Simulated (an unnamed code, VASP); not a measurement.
# Cross-check of AlGa23O36 between VASP and the unnamed code, part 2 of 2

One calculation is typed for both programs; each brings its own data sets and cutoff. How far apart do they land?  The structure shown is the end of the VASP relaxation below.

VASP 6.6.1 and the unnamed code.

So far: Starting point; VASP: relaxation, PBEsol.

### Step 3. The unnamed code: single point, PBEsol

Level of this step: the unnamed code beside VASP: Kohn-Sham DFT, plane waves, PBEsol (unnamed code).

The unnamed code runs on its default PAW (the set named soft_2) files.

The same cell, functional, mesh and smearing now go to the unnamed code, which takes its cutoff from its data sets.

File input.yaml:

```yaml
crystal:
  lattice:
    - [4.77918846, 1.53540418, 5.69890877]
    - [14.33756537, -4.60621255, 17.0967263]
    - [12.34925815, 0.0, 0.01287057]
  atoms:
    - { symbol: Al, position: [0.34043848, 0.11355715, 0.0001622] }
    - { symbol: Ga, position: [0.34667839, 0.44602551, 0.998468] }
    - { symbol: Ga, position: [0.84267896, 0.2799958, 0.49920318] }
    - { symbol: Ga, position: [0.33748488, 0.78236273, 0.99803895] }
    - { symbol: Ga, position: [0.84161603, 0.61376854, 0.4990289] }
    - { symbol: Ga, position: [0.84172529, 0.94742739, 0.49852237] }
    - { symbol: Ga, position: [0.15845522, 0.05290406, 0.50067655] }
    - { symbol: Ga, position: [0.15946093, 0.38593384, 0.50020968] }
    - { symbol: Ga, position: [0.66110843, 0.21927047, 0.00060661] }
    - { symbol: Ga, position: [0.15753837, 0.7198973, 0.50023804] }
    - { symbol: Ga, position: [0.65919957, 0.55245196, 0.00103315] }
    - { symbol: Ga, position: [0.65517581, 0.88743694, 0.00070579] }
    - { symbol: Ga, position: [0.09678523, 0.03439564, 0.80769442] }
    - { symbol: Ga, position: [0.10416093, 0.36527858, 0.80802051] }
    - { symbol: Ga, position: [0.60420265, 0.19997492, 0.30607305] }
    - { symbol: Ga, position: [0.10163718, 0.70080047, 0.80678703] }
    - { symbol: Ga, position: [0.60177218, 0.53362889, 0.30684748] }
    - { symbol: Ga, position: [0.60117524, 0.86784576, 0.30562706] }
    - { symbol: Ga, position: [0.39814429, 0.13261954, 0.69455147] }
    - { symbol: Ga, position: [0.39895003, 0.46607901, 0.69241415] }
    - { symbol: Ga, position: [0.9037088, 0.29773166, 0.19089762] }
    - { symbol: Ga, position: [0.39828898, 0.79969325, 0.69241475] }
    - { symbol: Ga, position: [0.89806002, 0.63325722, 0.19227931] }
    - { symbol: Ga, position: [0.89206095, 0.96785986, 0.19085913] }
    - { symbol: O, position: [0.3701923, 0.12389717, 0.12678362] }
    - { symbol: O, position: [0.37277041, 0.45763066, 0.13030164] }
    - { symbol: O, position: [0.874105, 0.29017072, 0.63116797] }
    - { symbol: O, position: [0.37208709, 0.7907025, 0.13045275] }
    - { symbol: O, position: [0.87166134, 0.62394521, 0.63145459] }
    - { symbol: O, position: [0.87019825, 0.95773748, 0.63176366] }
    - { symbol: O, position: [0.1281403, 0.04227392, 0.36946434] }
    - { symbol: O, position: [0.12932192, 0.37567688, 0.36795477] }
    - { symbol: O, position: [0.63101976, 0.20958524, 0.86759354] }
    - { symbol: O, position: [0.12713665, 0.70948511, 0.36839101] }
    - { symbol: O, position: [0.62926264, 0.54146987, 0.86950112] }
    - { symbol: O, position: [0.62414809, 0.87679383, 0.86910876] }
    - { symbol: O, position: [0.21983159, 0.07300357, 0.60735366] }
    - { symbol: O, position: [0.22025581, 0.40601166, 0.60751476] }
    - { symbol: O, position: [0.73872518, 0.23504275, 0.10606225] }
    - { symbol: O, position: [0.2191362, 0.74037476, 0.60658493] }
    - { symbol: O, position: [0.72037599, 0.57316947, 0.10669623] }
    - { symbol: O, position: [0.70426909, 0.91309518, 0.10575141] }
    - { symbol: O, position: [0.28324157, 0.09418847, 0.89505458] }
    - { symbol: O, position: [0.28230193, 0.42644704, 0.89293485] }
    - { symbol: O, position: [0.78265082, 0.25966152, 0.39144078] }
    - { symbol: O, position: [0.27820265, 0.76089544, 0.89279911] }
    - { symbol: O, position: [0.77993949, 0.59352564, 0.39239582] }
    - { symbol: O, position: [0.77921561, 0.92739153, 0.39149349] }
    - { symbol: O, position: [0.44437712, 0.14800209, 0.38816211] }
    - { symbol: O, position: [0.44397437, 0.48104166, 0.38897268] }
    - { symbol: O, position: [0.96296675, 0.30649803, 0.89382895] }
    - { symbol: O, position: [0.44468464, 0.81464143, 0.38830365] }
    - { symbol: O, position: [0.94386594, 0.64816364, 0.88839801] }
    - { symbol: O, position: [0.91937665, 0.98765738, 0.89376702] }
    - { symbol: O, position: [0.0533348, 0.01910623, 0.11072378] }
    - { symbol: O, position: [0.05906628, 0.35092087, 0.11144067] }
    - { symbol: O, position: [0.55615796, 0.18540385, 0.61134012] }
    - { symbol: O, position: [0.05479022, 0.68616919, 0.11120187] }
    - { symbol: O, position: [0.55619717, 0.51870237, 0.61135216] }
    - { symbol: O, position: [0.55596274, 0.85203742, 0.61226733] }
hamiltonian:
  xc: pbesol
  pseudopotentials: { kind: paw }
kpoints:
  mp_grid: { grid: [4, 2, 1] }
scf:
  occupations: { method: gaussian, width: 0.05 }
  n_extra_bands: 19
output:
  forces: true
  eigenvalues: true
```

The run is started by

```
> dft run input.yaml --threads 8 --pin off --max-ram 18432MiB --backend cpu --events-out ev --progress --plain --runs-dir out
```

Numbers of over 12 decimals in the logs are rounded to 6 here.

The program printed:

```text
basis.fft_grid_basis auto: the FFT boxes are laid along the combinations [[1, 0, 0], [-3, 1, 0], [-1, 0, 1]] of the cell's own vectors, 7.594, 9.212 and 9.591 Å long. The dense box has 54×64×72 points. Along the cell's own vectors, as sized, it would have 54×160×90, 3.12 times as many. basis.fft_grid_basis: typed keeps the cell's own vectors: state it where this run's energies or levels are differenced outside the engine with another run's, or held beside a run that keeps those vectors.
scf.n_extra_bands = 19 over 259 filled bands (N_el = 518.0): the run solves 278 bands
Engine: dft, aarch64-unknown-linux-gnu
Pseudopotentials: kind: paw
Pseudopotential: Al, paw, valence charge 3, recommended cutoff 420 eV (normal), Al.paw
Pseudopotential: Ga, paw, valence charge 13, recommended cutoff 420 eV (normal), Ga.paw
Pseudopotential: O, paw, valence charge 6, recommended cutoff 420 eV (normal), O.paw
Functional definition: PBEsol
  exchange = pbesol_x
  correlation = pbesol_c
Crystal: 60 atoms, lattice volume = 647.779 Å³
Basis set: ecut = 420 eV, 12649 PW (Γ), FFT grids on a1, −3a1+a2, −a1+a3, exchange–correlation on 108×128×144 points (8 copies of the dense FFT grid, shifted against one another)
Bands: 278, of which v1, the nominal top of the filled ones, is band 259 counted from 1 (258 counted from 0)
Symmetry: 1 space group operations
Space group: P1 (ITA 1), of the structure as read, at distance tolerance 8.7e-5 Å
k-points: 6 of 8 (time reversal used)
Non-local potential: Al, projectors of the file, l = 0: 2, l = 1: 2, l = 2: 1
Non-local potential: Ga, projectors of the file, l = 0: 2, l = 1: 2, l = 2: 3, l = 3: 1
Non-local potential: O, projectors of the file, l = 0: 2, l = 1: 2, l = 2: 1
PAW form: soft (Blöchl's): semilocal exchange-correlation on the pseudo side does not see the compensation charge
PAW frozen core: Al, regenerated for the run's functional, and the local potential with it (the file was generated under x = pbe(κ = 0.804, μ = 0.219515), c = pbe(β = 0.066725))
PAW frozen core: Ga, regenerated for the run's functional, and the local potential with it (the file was generated under x = pbe(κ = 0.804, μ = 0.219515), c = pbe(β = 0.066725))
PAW frozen core: O, regenerated for the run's functional, and the local potential with it (the file was generated under x = pbe(κ = 0.804, μ = 0.219515), c = pbe(β = 0.066725))
PAW one-centre angular grid: Al, 110 points (default); XC on 64 Gauss nodes
PAW one-centre angular grid: Ga, 590 points (default); XC on 64 Gauss nodes
PAW one-centre angular grid: O, 110 points (default); XC on 64 Gauss nodes
Initial density: superposition of atomic densities (neutral atoms: chi_scale 0, normalization atom), corrected by the library's trained network
Initial wavefunctions: pseudopotential atomic-orbital guess
Functional: x = pbesol(κ = 0.804, μ = 0.123457), c = pbesol(β = 0.046)
SCF iter   1: F=—  HF=-106835.098709 eV  |F-HF|=—  |Δ(HF+E_count)|=         —  Δρ=1.63e-2  dr2=1.34e0  ethr=1.77e-3  ⟨swp⟩=5.5  Hψ=6032  notcnv=0  defer=26
preconditioner: auto → Resta (q_TF=auto, 2.629 Å⁻¹)  ε∞=6.0  [insulator: Δε(μ)=1.870 eV  Ē_g=14.904 eV  σ=0.050 eV  W_gap=1.00  n_scr=188 (ndim 8)  ℏωp=33.2 eV  f_vac=0.014  D(μ)=0.00/eV (n_scr^D=0)  ε∞_Penn≈6.0]
SCF iter   2: F=—  HF=-106834.711714 eV  |F-HF|=—  |Δ(HF+E_count)|=   3.87e-1  Δρ=2.07e-3  dr2=1.77e-2  ethr=2.59e-4  ⟨swp⟩=2.0  Hψ=2674  notcnv=0  defer=80
SCF iter   3: F=—  HF=-106834.712360 eV  |F-HF|=—  |Δ(HF+E_count)|=   6.46e-4  Δρ=1.13e-3  dr2=5.65e-3  ethr=3.41e-6  ⟨swp⟩=3.0  Hψ=3255  notcnv=0  defer=80
SCF iter   4: F=—  HF=-106834.713617 eV  |F-HF|=—  |Δ(HF+E_count)|=   1.26e-3  Δρ=4.44e-4  dr2=1.07e-3  ethr=1.09e-6  ⟨swp⟩=2.0  Hψ=2909  notcnv=0  defer=80
SCF iter   5: F=—  HF=-106834.713192 eV  |F-HF|=—  |Δ(HF+E_count)|=   4.25e-4  Δρ=1.21e-4  dr2=9.20e-5  ethr=2.06e-7  ⟨swp⟩=2.0  Hψ=2974  notcnv=0  defer=80
SCF iter   6: F=—  HF=-106834.712948 eV  |F-HF|=—  |Δ(HF+E_count)|=   2.44e-4  Δρ=3.12e-5  dr2=5.63e-6  ethr=1.78e-8  ⟨swp⟩=2.0  Hψ=3142  notcnv=0  defer=80
SCF iter   7: F=—  HF=-106834.712948 eV  |F-HF|=—  |Δ(HF+E_count)|=   5.59e-8  Δρ=1.64e-5  dr2=1.37e-6  ethr=1.09e-9  ⟨swp⟩=2.0  Hψ=3117  notcnv=0  defer=80
SCF iter   8: F=—  HF=-106834.712948 eV  |F-HF|=—  |Δ(HF+E_count)|=   1.63e-7  Δρ=4.71e-6  dr2=1.41e-7  ethr=2.64e-10  ⟨swp⟩=2.0  Hψ=3142  notcnv=0  defer=80
SCF iter   9: F=-106834.712948 eV  HF=-106834.712948 eV  |F-HF|=9.58e-9  |Δ(HF+E_count)|=   2.79e-8  Δρ=1.84e-6  dr2=2.10e-8  ethr=1.93e-11  ⟨swp⟩=9.3  Hψ=5788  notcnv=0
SCF 1 converged in 9 iterations: F = -106834.712948 eV  dr2 = 2.10e-8
  greatest PAW one-centre occupation: 0.998 electrons in one spin orbital (limit 2), on the Ga atom at site 6 (counted from 0), in its partial waves of l = 2
SCF converged after 9 iterations
Free energy (F): -106834.712948 eV
Harris-Foulkes:  -106834.712948 eV  (|F-HF|=9.58e-9)
Internal energy: -106834.712948 eV  (E = F + TS)
E sigma→0 (E₀):  -106834.712948 eV
Fermi energy:    8.566453 eV
--- Per-component energies (eV) ---
  E_band       = -847.125981
  E_kinetic    = 8974.392686
  E_local      = -53992.241752  (includes V_loc(G=0)·N_el)
  E_nonlocal   = 11727.437295
  E_hartree    = 24112.387494
  E_xc         = -4191.180941
  E_vxc        = -4679.872733  (∫ρ·V_xc dr)
  E_paw        = -50987.343566  (= ΣΔE_a)
  E_vpaw       = -11101.709255  (= ΣTr[D̂ρ^β])
  E_aug_tail   = 0.085744  (compensation charges beyond the density's cutoff)
  E_ewald      = -42499.387901
  E_core_change = 21.137994  (= ΣΔE_core)
  E_smearing   = -0.000000  (= −TS)
  E_closure    = -0.000000  (closes the sum)
  Σ components = -106834.712948   (vs F -106834.712948, Δ=0.00e0)
--- Forces (eV/Å), atoms counted from 1 ---
  atom   1  Al    -0.00008173    -0.00398350     0.00614264
  atom   2  Ga     0.05359474     0.00599465     0.19176171
  atom   3  Ga     0.05234862    -0.00945896     0.20447831
  atom   4  Ga     0.05791686     0.00124159     0.17544407
  atom   5  Ga     0.04356040    -0.00568782     0.19237799
  atom   6  Ga     0.04638119     0.00160680     0.19896712
  atom   7  Ga    -0.06391516    -0.00997736    -0.19400039
  atom   8  Ga    -0.04839425     0.00441917    -0.19315403
  atom   9  Ga    -0.07398618     0.01600532    -0.20114064
  atom  10  Ga    -0.03674948     0.01972632    -0.18262236
  atom  11  Ga    -0.03530010     0.00001313    -0.18299101
  atom  12  Ga    -0.04457087    -0.00238071    -0.17832472
  atom  13  Ga     0.13632244    -0.01292289    -0.06057253
  atom  14  Ga     0.11647786     0.01333406    -0.05241706
  atom  15  Ga     0.11794237     0.00589488    -0.03595328
  atom  16  Ga     0.10163725    -0.00878388    -0.06253314
  atom  17  Ga     0.10097093    -0.00183181    -0.02593984
  atom  18  Ga     0.10763452    -0.01763002    -0.05765403
  atom  19  Ga    -0.09682742    -0.00601326     0.06906444
  atom  20  Ga    -0.10828989     0.02368573     0.04263722
  atom  21  Ga    -0.10358795    -0.01555821     0.03380888
  atom  22  Ga    -0.11175877    -0.01540586     0.05678185
  atom  23  Ga    -0.09518870    -0.00420795     0.04490706
  atom  24  Ga    -0.10764104     0.04543340     0.05307403
[...]
atom  53  O      0.20005934     0.00175326     0.26016486
  atom  54  O      0.15737596     0.16624933     0.37448354
  atom  55  O     -0.21644527    -0.01574639    -0.22758656
  atom  56  O     -0.22036005     0.01291066    -0.23459516
  atom  57  O     -0.20655006    -0.00342714    -0.23269763
  atom  58  O     -0.21003412    -0.00203384    -0.25652544
  atom  59  O     -0.21459664     0.00574965    -0.25037822
  atom  60  O     -0.22380986    -0.00370666    -0.25652445
  max |Σ_I F_I| component: 2.36e-6 eV/Å
--- Band table (eV; the first three rows and the last of 6) ---
  k-point 0: bands = [... 255 lower, 7.3730, 7.3825, 7.5336, 7.5604, 9.5674, 12.3014, 12.4353, 12.7395, ... 15 higher]
  k-point 1: bands = [... 255 lower, 7.4709, 7.4965, 7.5204, 7.5655, 10.8873, 10.9705, 12.7772, 12.7935, ... 15 higher]
  k-point 2: bands = [... 255 lower, 7.4263, 7.4332, 7.4549, 7.4866, 11.0181, 11.9232, 11.9852, 12.4522, ... 15 higher]
  k-point 5: bands = [... 255 lower, 7.2506, 7.3737, 7.3912, 7.4124, 11.7390, 11.8948, 11.9715, 12.0411, ... 15 higher]
```

The job ended after 37 s (8 threads of Arm Neoverse N1, shared host; peak memory 4.1 GiB; 4.8 min of CPU time).

### Step 4. Comparison

Known differences besides the PAW data sets themselves: the data sets hold 518 valence electrons in the unnamed code (default PAW (the set named soft_2) files) and 288 in VASP; the cutoff is 420 eV in the unnamed code and 400 eV in VASP (PREC = Normal, projectors in real space); the unnamed code makes its cores anew for this functional, VASP keeps those of its PBE data sets; VASP leaves aspherical gradient terms in its spheres out (LASPH is not set), the unnamed code keeps them. Total energies have different zeros and are not compared.

Compared:

```tsv
quantity	unnamed code	VASP	difference
gap on the k mesh (eV)	2.002	2.014	-0.013
```

At this near-relaxed geometry the largest component of a force difference is 517 meV/Å.

### Step 5. Looking for the cause

The difference is large enough to ask for its cause, so further runs change the set-up of one program at a time, as the table lists.

```tsv
run	r.m.s. force difference (meV/Å)
as above	161
cores kept as stored, as VASP does, whose cores stay as stored	160
norm-conserving potentials (cutoff 1143 eV)	163
```

Wall times of the further runs, in the table's order: the unnamed code 52 s and the unnamed code 2.5 min, on 8 threads of Arm Neoverse N1, shared host.

### Step 6. Outcome

| Item | Value |
| --- | --- |
| r.m.s. force difference (single point, PBEsol) | 161 meV/Å |

The r.m.s. force difference is 161 meV/Å (single point, PBEsol), beyond the 12 meV/Å picked in this series as the mark of a large difference. For single point, PBEsol: no further run halves the r.m.s. force difference; only the unnamed code's side was varied. 1 further run on this material is not shown. Differences of this kind measure data sets and numerical settings, not the functional's error against experiment.

[Lines on the potential files, build, host, timing and source positions are cut from VASP's logs without a mark.]

[Logs are printed without paths, hosts, clocks, repeated set-up lines and the standing remarks that a program may print on its own settings, such as how far it seeks lower states.]

[Hosts, paths, dates, database ids (printed as entryN), source tags and the programs' standing remarks are cut or masked in the printed files.]
